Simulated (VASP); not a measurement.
# TiSb2 (I4/mcm) in VASP: further runs

The runs below take TiSb2 through single point, relaxation of cell and atoms, with PBEsol.

All numbers are computed with VASP 6.6.1; they aren't measurements. Logs are shortened: lines on timing, memory, paths and dates and some standing lists are left out, and cuts for length are marked.

**1. The cell of the first run**

It takes space group I4/mcm (No. 140, tetragonal). The conventional cell has a = 6.834 Å, b = 6.834 Å, c = 5.885 Å, α = 90.00°, β = 90.00°, γ = 90.00°. Within 3.9 Å of Ti (site symmetry 422) lie 2 Ti at 2.94 Å and 8 Sb at 2.98 Å. Sb (site symmetry m2m) has 11 Sb at 2.95 to 3.67 Å and 4 Ti at 2.98 Å within 3.9 Å.

**2. Single point, PBEsol (equal strain along all axes, cell held: +3.0 %, then relaxed in part)**

The input, INCAR:

```
ALGO = Normal ; EDIFF = 1E-6
ENCUT = 520 ; GGA = PS
ISIF = 2 ; ISMEAR = 0
LASPH = T ; LCHARG = T
LELF = T ; LREAL = F
LVHAR = T ; LWAVE = F
NBANDS = 56 ; NELM = 80
PREC = Accurate ; SIGMA = 0.1
```

The input, KPOINTS:

```
k-points
0
Gamma
  6 6 6
```

The input, POSCAR:

```
TiSb2
1.0
    6.8340902118      0.0000000000      0.0000000000
    0.0000000000      6.8340902118      0.0000000000
    0.0000000000      0.0000000000      5.8854731857
Ti Sb
4 8
Direct
    0.0000000000      0.0000000000      0.2500000000
    0.0000000000      0.0000000000      0.7500000000
    0.5000000000      0.5000000000      0.7500000000
    0.5000000000      0.5000000000      0.2500000000
    0.1523982728      0.6523982728      0.0000000000
    0.3476017272      0.1523982728      0.0000000000
    0.3476017272      0.8476017272      0.5000000000
    0.1523982728      0.3476017272      0.5000000000
    0.6523982728      0.1523982728      0.5000000000
    0.8476017272      0.6523982728      0.5000000000
    0.8476017272      0.3476017272      0.0000000000
    0.6523982728      0.8476017272      0.0000000000
```

Potentials or basis: VASP PAW PBE potentials, release 64 (Ti_sv, Sb).

Command:

```
$ cat potpaw_PBE.64/Ti_sv/POTCAR potpaw_PBE.64/Sb/POTCAR > POTCAR
$ mpirun -np 1 vasp_std > vasp.out
```

OUTCAR:

```text
EDIFF = 1E-6
   ENCUT = 520
   GGA = PS
   ISIF = 2
   ISMEAR = 0
   LASPH = T
   LREAL = F
   NELM = 80
   PREC = Accurate

 ion  position               nearest neighbor table
   1  0.000  0.000  0.250-   5 2.98   6 2.98   7 2.98   8 2.98   9 2.98  10 2.98  11 2.98  12 2.98

   2  0.000  0.000  0.750-   5 2.98   6 2.98   7 2.98   8 2.98   9 2.98  10 2.98  11 2.98  12 2.98

   3  0.500  0.500  0.750-   5 2.98   6 2.98   7 2.98   8 2.98   9 2.98  10 2.98  11 2.98  12 2.98
[... 5 lines left out ...]
   6  0.348  0.152  0.000-  12 2.95   2 2.98   3 2.98   4 2.98   1 2.98   8 3.50   8 3.50   7 3.61
                             7 3.61   9 3.61   9 3.61   5 3.67  11 3.67   5 3.67  11 3.67
   7  0.348  0.848  0.500-   9 2.95   2 2.98   3 2.98   4 2.98   1 2.98   5 3.50   5 3.50  12 3.61
                             6 3.61   6 3.61  12 3.61   8 3.67  10 3.67   8 3.67  10 3.67
   8  0.152  0.348  0.500-  10 2.95   2 2.98   3 2.98   4 2.98   1 2.98   6 3.50   6 3.50  11 3.61
                             5 3.61   5 3.61  11 3.61   9 3.67   7 3.67   7 3.67   9 3.67
   9  0.652  0.152  0.500-   7 2.95   2 2.98   3 2.98   4 2.98   1 2.98  11 3.50  11 3.50  12 3.61
                             6 3.61   6 3.61  12 3.61  10 3.67   8 3.67  10 3.67   8 3.67
  10  0.848  0.652  0.500-   8 2.95   2 2.98   3 2.98   4 2.98   1 2.98  12 3.50  12 3.50   5 3.61
                             5 3.61  11 3.61  11 3.61   9 3.67   7 3.67   9 3.67   7 3.67
  11  0.848  0.348  0.000-   5 2.95   2 2.98   3 2.98   4 2.98   1 2.98   9 3.50   9 3.50  10 3.61
                             8 3.61   8 3.61  10 3.61  12 3.67   6 3.67  12 3.67   6 3.67
  12  0.652  0.848  0.000-   6 2.95   2 2.98   3 2.98   4 2.98   1 2.98  10 3.50  10 3.50   7 3.61
                             7 3.61   9 3.61   9 3.61  11 3.67   5 3.67  11 3.67   5 3.67

  LATTYP: Found a simple tetragonal cell.
 ALAT       =     6.8340902118
 C/A-ratio  =     0.8611933708

  Lattice vectors:

 A1 = (   6.8340902118,   0.0000000000,   0.0000000000)
 A2 = (   0.0000000000,   6.8340902118,   0.0000000000)
 A3 = (   0.0000000000,   0.0000000000,   5.8854731857)

Analysis of symmetry for initial positions (statically):
=====================================================================
 Subroutine PRICEL returns following result:

  LATTYP: Found a body centered tetragonal cell.
 ALAT       =     6.8340902118
 C/A-ratio  =     0.8611933708

  Lattice vectors:

 A1 = (  -3.4170451059,  -3.4170451059,  -2.9427365929)
 A2 = (   3.4170451059,   3.4170451059,  -2.9427365928)
 A3 = (   3.4170451059,  -3.4170451059,   2.9427365929)

   2 primitive cells build up your supercell.

 Routine SETGRP: Setting up the symmetry group for a
 simple tetragonal supercell.

 Subroutine GETGRP returns: Found 16 space group operations
 (whereof  8 operations were pure point group operations)
 out of a pool of 16 trial point group operations.

The static configuration has the point symmetry C_4h.
 The point group associated with its full space group is D_4h.

Analysis of symmetry for dynamics (positions and initial velocities):
=====================================================================
 Subroutine PRICEL returns following result:

  LATTYP: Found a body centered tetragonal cell.
 ALAT       =     6.8340902118
 C/A-ratio  =     0.8611933708

  Lattice vectors:

 A1 = (  -3.4170451059,  -3.4170451059,  -2.9427365929)
 A2 = (   3.4170451059,   3.4170451059,  -2.9427365928)
 A3 = (   3.4170451059,  -3.4170451059,   2.9427365929)

   2 primitive cells build up your supercell.

 Routine SETGRP: Setting up the symmetry group for a
 simple tetragonal supercell.

 Subroutine GETGRP returns: Found 16 space group operations
 (whereof  8 operations were pure point group operations)
 out of a pool of 16 trial point group operations.

The dynamic configuration has the point symmetry C_4h.
 The point group associated with its full space group is D_4h.

 Subroutine INISYM returns: Found 16 space group operations
 (whereof  8 operations are pure point group operations),
 and found     2 'primitive' translations

----------------------------------------------------------------------------------------

                                     Primitive cell

  volume of cell :     137.4399

[... 34 lines left out ...]

  Cartesian coordinates                     Fractional coordinates (reciprocal lattice)
     0.024387543  0.000000000  0.000000000     0.166666667  0.000000000  0.000000000
     0.000000000  0.024387543  0.000000000     0.000000000  0.166666667  0.000000000
     0.000000000  0.000000000  0.028318312     0.000000000  0.000000000  0.166666667

  Length of vectors
     0.024387543  0.024387543  0.028318312

  Shift w.r.t. Gamma in fractional coordinates (k-lattice)
     0.000000000  0.000000000  0.000000000

 Subroutine IBZKPT returns following result:
 ===========================================

 Found     40 irreducible k-points:

 Following reciprocal coordinates:
            Coordinates               Weight
  0.000000  0.000000  0.000000      1.000000
  0.166667  0.000000  0.000000      4.000000
  0.333333  0.000000  0.000000      4.000000
  0.500000  0.000000  0.000000      2.000000
  0.166667  0.166667  0.000000      4.000000
  0.333333  0.166667  0.000000      8.000000
[... 16 lines left out ...]
  0.333333  0.000000  0.333333      8.000000
  0.500000  0.000000  0.333333      4.000000
 [... further k-points ...]
   k-points           NKPTS =     40   k-points in BZ     NKDIM =     40   number of bands    NBANDS=     56
   number of dos      NEDOS =    301   number of ions     NIONS =     12
   total plane-waves  NPLWV = 139968
   dimension x,y,z NGX =    54 NGY =   54 NGZ =   48
   dimension x,y,z NGXF=   108 NGYF=  108 NGZF=   96
   ions per type =               4   8
   NGX,Y,Z   is equivalent  to a cutoff of  13.14, 13.14, 13.56 a.u.
   NGXF,Y,Z  is equivalent  to a cutoff of  26.27, 26.27, 27.12 a.u.
 SYSTEM =  unknown system
   PREC   = accura    normal or accurate (medium, high low for compatibility)
   ISTART =      0    job   : 0-new  1-cont  2-samecut
   ICHARG =      2    charge: 1-file 2-atom 10-const
   ISPIN  =      1    spin polarized calculation?
   LNONCOLLINEAR =      F non collinear calculations
   LSORBIT =      F    spin-orbit coupling
   LASPH  =      T    aspherical Exc in radial PAW
   ENCUT  =  520.0 eV  38.22 Ry    6.18 a.u.  12.71 12.71 10.94*2*pi/ulx,y,z
   NELM   =     80;   NELMIN=  2; NELMDL= -5     # of ELM steps
   EDIFF  = 0.1E-05   stopping-criterion for ELM
   LREAL  =      F    real-space projection
   EDIFFG = 0.1E-04   stopping-criterion for IOM
   NSW    =      0    number of steps for IOM
   IBRION =     -1    ionic relax: 0-MD 1-quasi-New 2-CG
   NFREE  =      0    steps in history (QN), initial steepest desc. (CG)
   ISIF   =      2    stress and relaxation
   ISYM   =      2    0-nonsym 1-usesym 2-fastsym
   POTIM  = 0.5000    time-step for ionic-motion
   TEBEG  =    0.0;   TEEND  =   0.0 temperature during run
   PSTRESS=    0.0 pullay stress
   NELECT =      88.0000    total number of electrons
   NUPDOWN=      -1.0000    fix difference up-down
   EMIN   =  10.00;   EMAX   =-10.00  energy-range for DOS
   EFERMI =   0.00;   METHOD = LEGACY
   ISMEAR =     0;   SIGMA  =   0.10  broadening in eV -4-tet -1-fermi 0-gaus
   EFERMI_NEDOS =   21; number of points for ismear=-14 and -15
   IALGO  =     38    algorithm
   IMIX   =      4    mixing-type and parameters
     AMIX     =   0.40;   BMIX     =  1.00
     AMIX_MAG =   1.60;   BMIX_MAG =  1.00
  volume/ion in A,a.u.               =      22.91       154.58
  Fermi-wavevector in a.u.,A,eV,Ry     =   1.119923  2.116347 17.064798  1.254227
  Thomas-Fermi vector in A             =   2.256566
   LORBIT       =      0    0 simple, 1 ext, 2 COOP (PROOUT), +10 PAW based schemes
   GGA     = PS    functional components
   LHFCALC =     F    Hartree Fock is set to
   AEXX    =    0.0000 exact exchange contribution
   IVDW    =     0    specifies the selected vdW correction
   LEPSILON=     F    determine dielectric tensor
   LRPA    =     F    only Hartree local field effects (RPA)
 non-spin polarized calculation
 Gauss-broadening in eV      SIGMA  =   0.10
  energy-cutoff  :      520.00
  volume of cell :      274.88
 maximum number of plane-waves:      7432
 NGX is ok and might be reduce to    54
   NGX = 25   NGY = 25   NGZ = 21

 number of electron      87.9999999 magnetization

 Free energy of the ion-electron system (eV)
  ---------------------------------------------------
  ext. energy  EPLUGINS =         0.00000000
  ---------------------------------------------------
  free energy    TOTEN  =       -74.91462402 eV

  energy without entropy =      -74.89665449  energy(sigma->0) =      -74.90563925

 E-fermi :   8.7521     XC(G=0): -10.7857

 val. band max:        8.7355118443   @ k =   0.0000   0.0000   0.3333
 cond. band min:       8.7991977277   @ k =   0.1667   0.1667   0.3333
 fundamental gap:      0.0636858834
 Fermi energy:         8.7521155065

 k-point     1 :       0.0000    0.0000    0.0000
  band No.  band energies     occupation
      1     -48.1615      2.00000
      2     -48.1614      2.00000
      3     -48.1256      2.00000
      4     -48.1254      2.00000
      5     -24.6131      2.00000
      6     -24.6124      2.00000
[... 1405 lines left out ...]
     55      10.3630      0.00000
     56      10.5241      0.00000

 [... further k-points ...]

------------------------ aborting loop because EDIFF is reached ----------------------------------------

  FORCE on cell =-STRESS in cart. coord.  units (eV):
  Direction    XX          YY          ZZ          XY          YZ          ZX
  --------------------------------------------------------------------------------------
  -------------------------------------------------------------------------------------
  Total      -12.6327842    -12.6327842    -11.7260925      0.0000000      0.0000000     -0.0000000
  in kB      -73.6320445    -73.6320445    -68.3472586      0.0000000      0.0000000     -0.0000000
  external PRESSURE =     -71.8704492 kB  Pullay stress =       0.0000000 kB

 VOLUME and BASIS-vectors are now :
 -----------------------------------------------------------------------------
  energy-cutoff  :      520.00
  volume of cell :      274.88
      direct lattice vectors                 reciprocal lattice vectors
     6.834090212  0.000000000  0.000000000     0.146325256  0.000000000  0.000000000
     0.000000000  6.834090212  0.000000000     0.000000000  0.146325256  0.000000000
     0.000000000  0.000000000  5.885473186     0.000000000  0.000000000  0.169909873

 POSITION                                       TOTAL-FORCE (eV/Angst)
 -----------------------------------------------------------------------------------
      0.00000      0.00000      1.47137         0.000000     -0.000000     -0.000000
      0.00000      0.00000      4.41410         0.000000     -0.000000     -0.000000
      3.41705      3.41705      4.41410        -0.000000     -0.000000     -0.000000
      3.41705      3.41705      1.47137        -0.000000     -0.000000     -0.000000
      1.04150      4.45855      0.00000         0.006406      0.006406      0.000000
      2.37554      1.04150      0.00000        -0.006406      0.006406      0.000000
      2.37554      5.79259      2.94274        -0.006406     -0.006406      0.000000
      1.04150      2.37554      2.94274         0.006406     -0.006406     -0.000000
      4.45855      1.04150      2.94274         0.006406      0.006406      0.000000
      5.79259      4.45855      2.94274        -0.006406      0.006406      0.000000
      5.79259      2.37554      0.00000        -0.006406     -0.006406      0.000000
      4.45855      5.79259      0.00000         0.006406     -0.006406     -0.000000
 -----------------------------------------------------------------------------------
    total drift:                               -0.000000      0.000000      0.000000

  FREE ENERGIE OF THE ION-ELECTRON SYSTEM (eV)
  ---------------------------------------------------
  free  energy   TOTEN  =       -74.9146240203 eV

  energy  without entropy=      -74.8966544871  energy(sigma->0) =      -74.90563925
```

Run time: 8.3 min. Hardware: 1 thread of Intel Xeon Platinum 8488C (Sapphire Rapids), shared host; peak memory 0.66 GiB.

Results:

- Free energy: -74.9146 eV
- Pressure: -7.2 GPa
- Largest force: 0.009 eV/Å
- Band gap on the k mesh: zero (bands 44 and 45 overlap by 0.37 eV)

Forces on the atoms (eV/Å):
```
Ti   0.000  0.000  0.000
Ti   0.000  0.000  0.000
Ti   0.000  0.000  0.000
Ti   0.000  0.000  0.000
Sb   0.006  0.006  0.000
Sb  -0.006  0.006  0.000
Sb  -0.006 -0.006  0.000
Sb   0.006 -0.006  0.000
Sb   0.006  0.006  0.000
Sb  -0.006  0.006  0.000
Sb  -0.006 -0.006  0.000
Sb   0.006 -0.006  0.000
```

Stress tensor (GPa, compression positive):
```
-7.36  0.00  0.00
 0.00 -7.36  0.00
 0.00  0.00 -6.83
```

Levels at points of the mesh, in eV from the Fermi level:
```tsv
k point	band 40	band 41	band 42	band 43	band 44	band 45	band 46	band 47	band 48	band 49
(0.00, 0.00, 0.00)	-0.81	-0.71	-0.48	-0.46	0.35	0.55	0.55	0.62	0.71	0.76
(0.50, 0.00, 0.00)	-1.44	-1.24	-1.24	-0.72	-0.72	0.79	0.79	1.03	1.03	1.19
(0.50, 0.50, 0.00)	-1.84	-0.65	-0.65	-0.56	-0.56	0.19	0.19	0.65	0.65	0.99
(0.00, 0.00, 0.50)	-0.54	-0.54	-0.54	-0.15	-0.15	0.36	0.36	0.40	0.40	0.74
(0.50, 0.00, 0.50)	-1.13	-0.55	-0.55	-0.55	-0.55	0.45	0.45	0.45	0.45	0.92
(0.50, 0.50, 0.50)	-1.40	-0.97	-0.97	-0.97	-0.97	0.08	0.08	0.08	0.08	1.43
```

Caveat: the cell differs from its parent crystal (equal strain along all axes, cell held: +3.0 %, then relaxed in part); the cell stands under tension; the PAW data sets were made with another functional, which shifts forces and pressure a little; spin-orbit coupling is left out, which moves the levels of the heavy elements.

**3. Single point, PBEsol (equal strain along all axes, cell held: +1.0 %, then relaxed in part)**

The input, INCAR:

```
SYSTEM = TiSb2
  PREC = Accurate
  ENCUT = 520
  EDIFF = 1E-6
  ISMEAR = 0
  SIGMA = 0.1
  LREAL = .FALSE.
  LASPH = .TRUE.
  NELM = 100
  ALGO = Normal
  ISIF = 2
  LWAVE = .FALSE.
  LCHARG = .TRUE.
  GGA = PS
  LELF = .TRUE.
  LVHAR = .TRUE.
  NBANDS = 56
```

The input, KPOINTS:

```
regular mesh
0
G
  6 6 6
  0 0 0
```

The input, POSCAR:

```
TiSb2
1.0
    6.7013894310      0.0000000000      0.0000000000
    0.0000000000      6.7013894310      0.0000000000
    0.0000000000      0.0000000000      5.7711921530
Ti Sb
4 8
Direct
    0.0000000000      0.0000000000      0.2500000000
    0.0000000000      0.0000000000      0.7500000000
    0.5000000000      0.5000000000      0.7500000000
    0.5000000000      0.5000000000      0.2500000000
    0.1527185510      0.6527185510      0.0000000000
    0.3472814490      0.1527185510      0.0000000000
    0.3472814490      0.8472814490      0.5000000000
    0.1527185510      0.3472814490      0.5000000000
    0.6527185510      0.1527185510      0.5000000000
    0.8472814490      0.6527185510      0.5000000000
    0.8472814490      0.3472814490      0.0000000000
    0.6527185510      0.8472814490      0.0000000000
```

Potentials or basis: VASP PAW PBE potentials, release 64 (Ti_sv, Sb).

Command:

```
$ cat potpaw_PBE.64/Ti_sv/POTCAR potpaw_PBE.64/Sb/POTCAR > POTCAR
$ mpirun -np 1 vasp_std > vasp.out
```

It took 5.7 min on 1 thread of AMD EPYC 9R45 (Zen 5), shared host; peak memory 0.58 GiB.

It converged, with:

```
Free energy            : -75.4106 eV
Pressure               : -2.7 GPa
Largest force          : 0.015 eV/Å
Band gap on the k mesh : zero (bands 44 and 45 overlap by 0.38 eV)
```

Forces in eV/Å, atoms in the order of the input:
```
Ti   0.000  0.000  0.000
Ti   0.000  0.000  0.000
Ti   0.000  0.000  0.000
Ti   0.000  0.000  0.000
Sb   0.011  0.011  0.000
Sb  -0.011  0.011  0.000
Sb  -0.011 -0.011  0.000
Sb   0.011 -0.011  0.000
Sb   0.011  0.011  0.000
Sb  -0.011  0.011  0.000
Sb  -0.011 -0.011  0.000
Sb   0.011 -0.011  0.000
```

Stress tensor (GPa, compression positive):
```
-2.66  0.00  0.00
 0.00 -2.66  0.00
 0.00  0.00 -2.79
```

Levels at points of the mesh, in eV from the Fermi level:
```tsv
k point	band 42	band 43	band 44	band 45	band 46	band 47
(0.00, 0.00, 0.00)	-0.53	-0.50	0.37	0.58	0.58	0.65
(0.50, 0.00, 0.00)	-1.29	-0.78	-0.78	0.88	0.88	1.10
(0.50, 0.50, 0.00)	-0.71	-0.63	-0.63	0.28	0.28	0.69
(0.00, 0.00, 0.50)	-0.58	-0.15	-0.15	0.38	0.38	0.40
(0.50, 0.00, 0.50)	-0.57	-0.57	-0.57	0.49	0.49	0.49
(0.50, 0.50, 0.50)	-1.03	-1.03	-1.03	0.06	0.06	0.06
```

Caveat: the cell differs from its parent crystal (equal strain along all axes, cell held: +1.0 %, then relaxed in part); the PAW data sets were made with another functional, which shifts forces and pressure a little; spin-orbit coupling is left out, which moves the levels of the heavy elements.

**4. Single point, PBEsol (equal strain along all axes, cell held: +2.0 %, then relaxed in part)**

The input, INCAR:

```
SYSTEM = TiSb2
PREC = Accurate ; ENCUT = 520
EDIFF = 1E-6 ; ISMEAR = 0
SIGMA = 0.1 ; LREAL = .False.
LASPH = .True. ; NELM = 60
ALGO = Normal ; ISIF = 2
LWAVE = .False. ; LCHARG = .False.
GGA = PS ; NBANDS = 56
```

The input, KPOINTS:

```
regular mesh
0
Gamma
  6 6 6
  0 0 0
```

The input, POSCAR:

```
TiSb2
1.0
    6.7677398214      0.0000000000      0.0000000000
    0.0000000000      6.7677398214      0.0000000000
    0.0000000000      0.0000000000      5.8283326694
Ti Sb
4 8
Direct
    0.0000000000      0.0000000000      0.2500000000
    0.0000000000      0.0000000000      0.7500000000
    0.5000000000      0.5000000000      0.7500000000
    0.5000000000      0.5000000000      0.2500000000
    0.1525549318      0.6525549318      0.0000000000
    0.3474450682      0.1525549318      0.0000000000
    0.3474450682      0.8474450682      0.5000000000
    0.1525549318      0.3474450682      0.5000000000
    0.6525549318      0.1525549318      0.5000000000
    0.8474450682      0.6525549318      0.5000000000
    0.8474450682      0.3474450682      0.0000000000
    0.6525549318      0.8474450682      0.0000000000
```

Command:

```
$ cat potpaw_PBE.64/Ti_sv/POTCAR potpaw_PBE.64/Sb/POTCAR > POTCAR
$ mpirun -np 1 vasp_std > vasp.out
```

It took 5.8 min on 1 thread of AMD EPYC 9R45 (Zen 5), shared host; peak memory 0.59 GiB.

The run converged. Its results:

```
Free energy            : -75.2199 eV
Pressure               : -5.1 GPa
Largest force          : 0.012 eV/Å
Band gap on the k mesh : zero (bands 44 and 45 overlap by 0.37 eV)
```

Forces on the atoms (eV/Å):
```
Ti   0.000  0.000  0.000
Ti   0.000  0.000  0.000
Ti   0.000  0.000  0.000
Ti   0.000  0.000  0.000
Sb   0.008  0.008  0.000
Sb  -0.008  0.008  0.000
Sb  -0.008 -0.008  0.000
Sb   0.008 -0.008  0.000
Sb   0.008  0.008  0.000
Sb  -0.008  0.008  0.000
Sb  -0.008 -0.008  0.000
Sb   0.008 -0.008  0.000
```

Stress tensor (GPa, compression positive):
```
-5.19  0.00  0.00
 0.00 -5.19  0.00
 0.00  0.00 -4.96
```

Levels at points of the mesh, in eV from the Fermi level:
```
           k point  band 40  band 41  band 42  band 43  band 44  band 45  band 46  band 47  band 48  band 49
(0.00, 0.00, 0.00)    -0.84    -0.69    -0.51    -0.48     0.36     0.57     0.57     0.63     0.73     0.78
(0.50, 0.00, 0.00)    -1.50    -1.27    -1.27    -0.75    -0.75     0.84     0.84     1.06     1.06     1.23
(0.50, 0.50, 0.00)    -1.88    -0.68    -0.68    -0.59    -0.59     0.23     0.23     0.67     0.67     1.03
(0.00, 0.00, 0.50)    -0.56    -0.56    -0.56    -0.15    -0.15     0.37     0.37     0.40     0.40     0.76
(0.50, 0.00, 0.50)    -1.17    -0.56    -0.56    -0.56    -0.56     0.47     0.47     0.47     0.47     0.94
(0.50, 0.50, 0.50)    -1.45    -1.00    -1.00    -1.00    -1.00     0.07     0.07     0.07     0.07     1.53
```

Caveat: the cell differs from its parent crystal (equal strain along all axes, cell held: +2.0 %, then relaxed in part); the cell stands under tension; the PAW data sets were made with another functional, which shifts forces and pressure a little; spin-orbit coupling is left out, which moves the levels of the heavy elements.

(Continued in part 2 of 2.)

The gap in the log of VASP goes by the Fermi energy; the results here count the filled bands.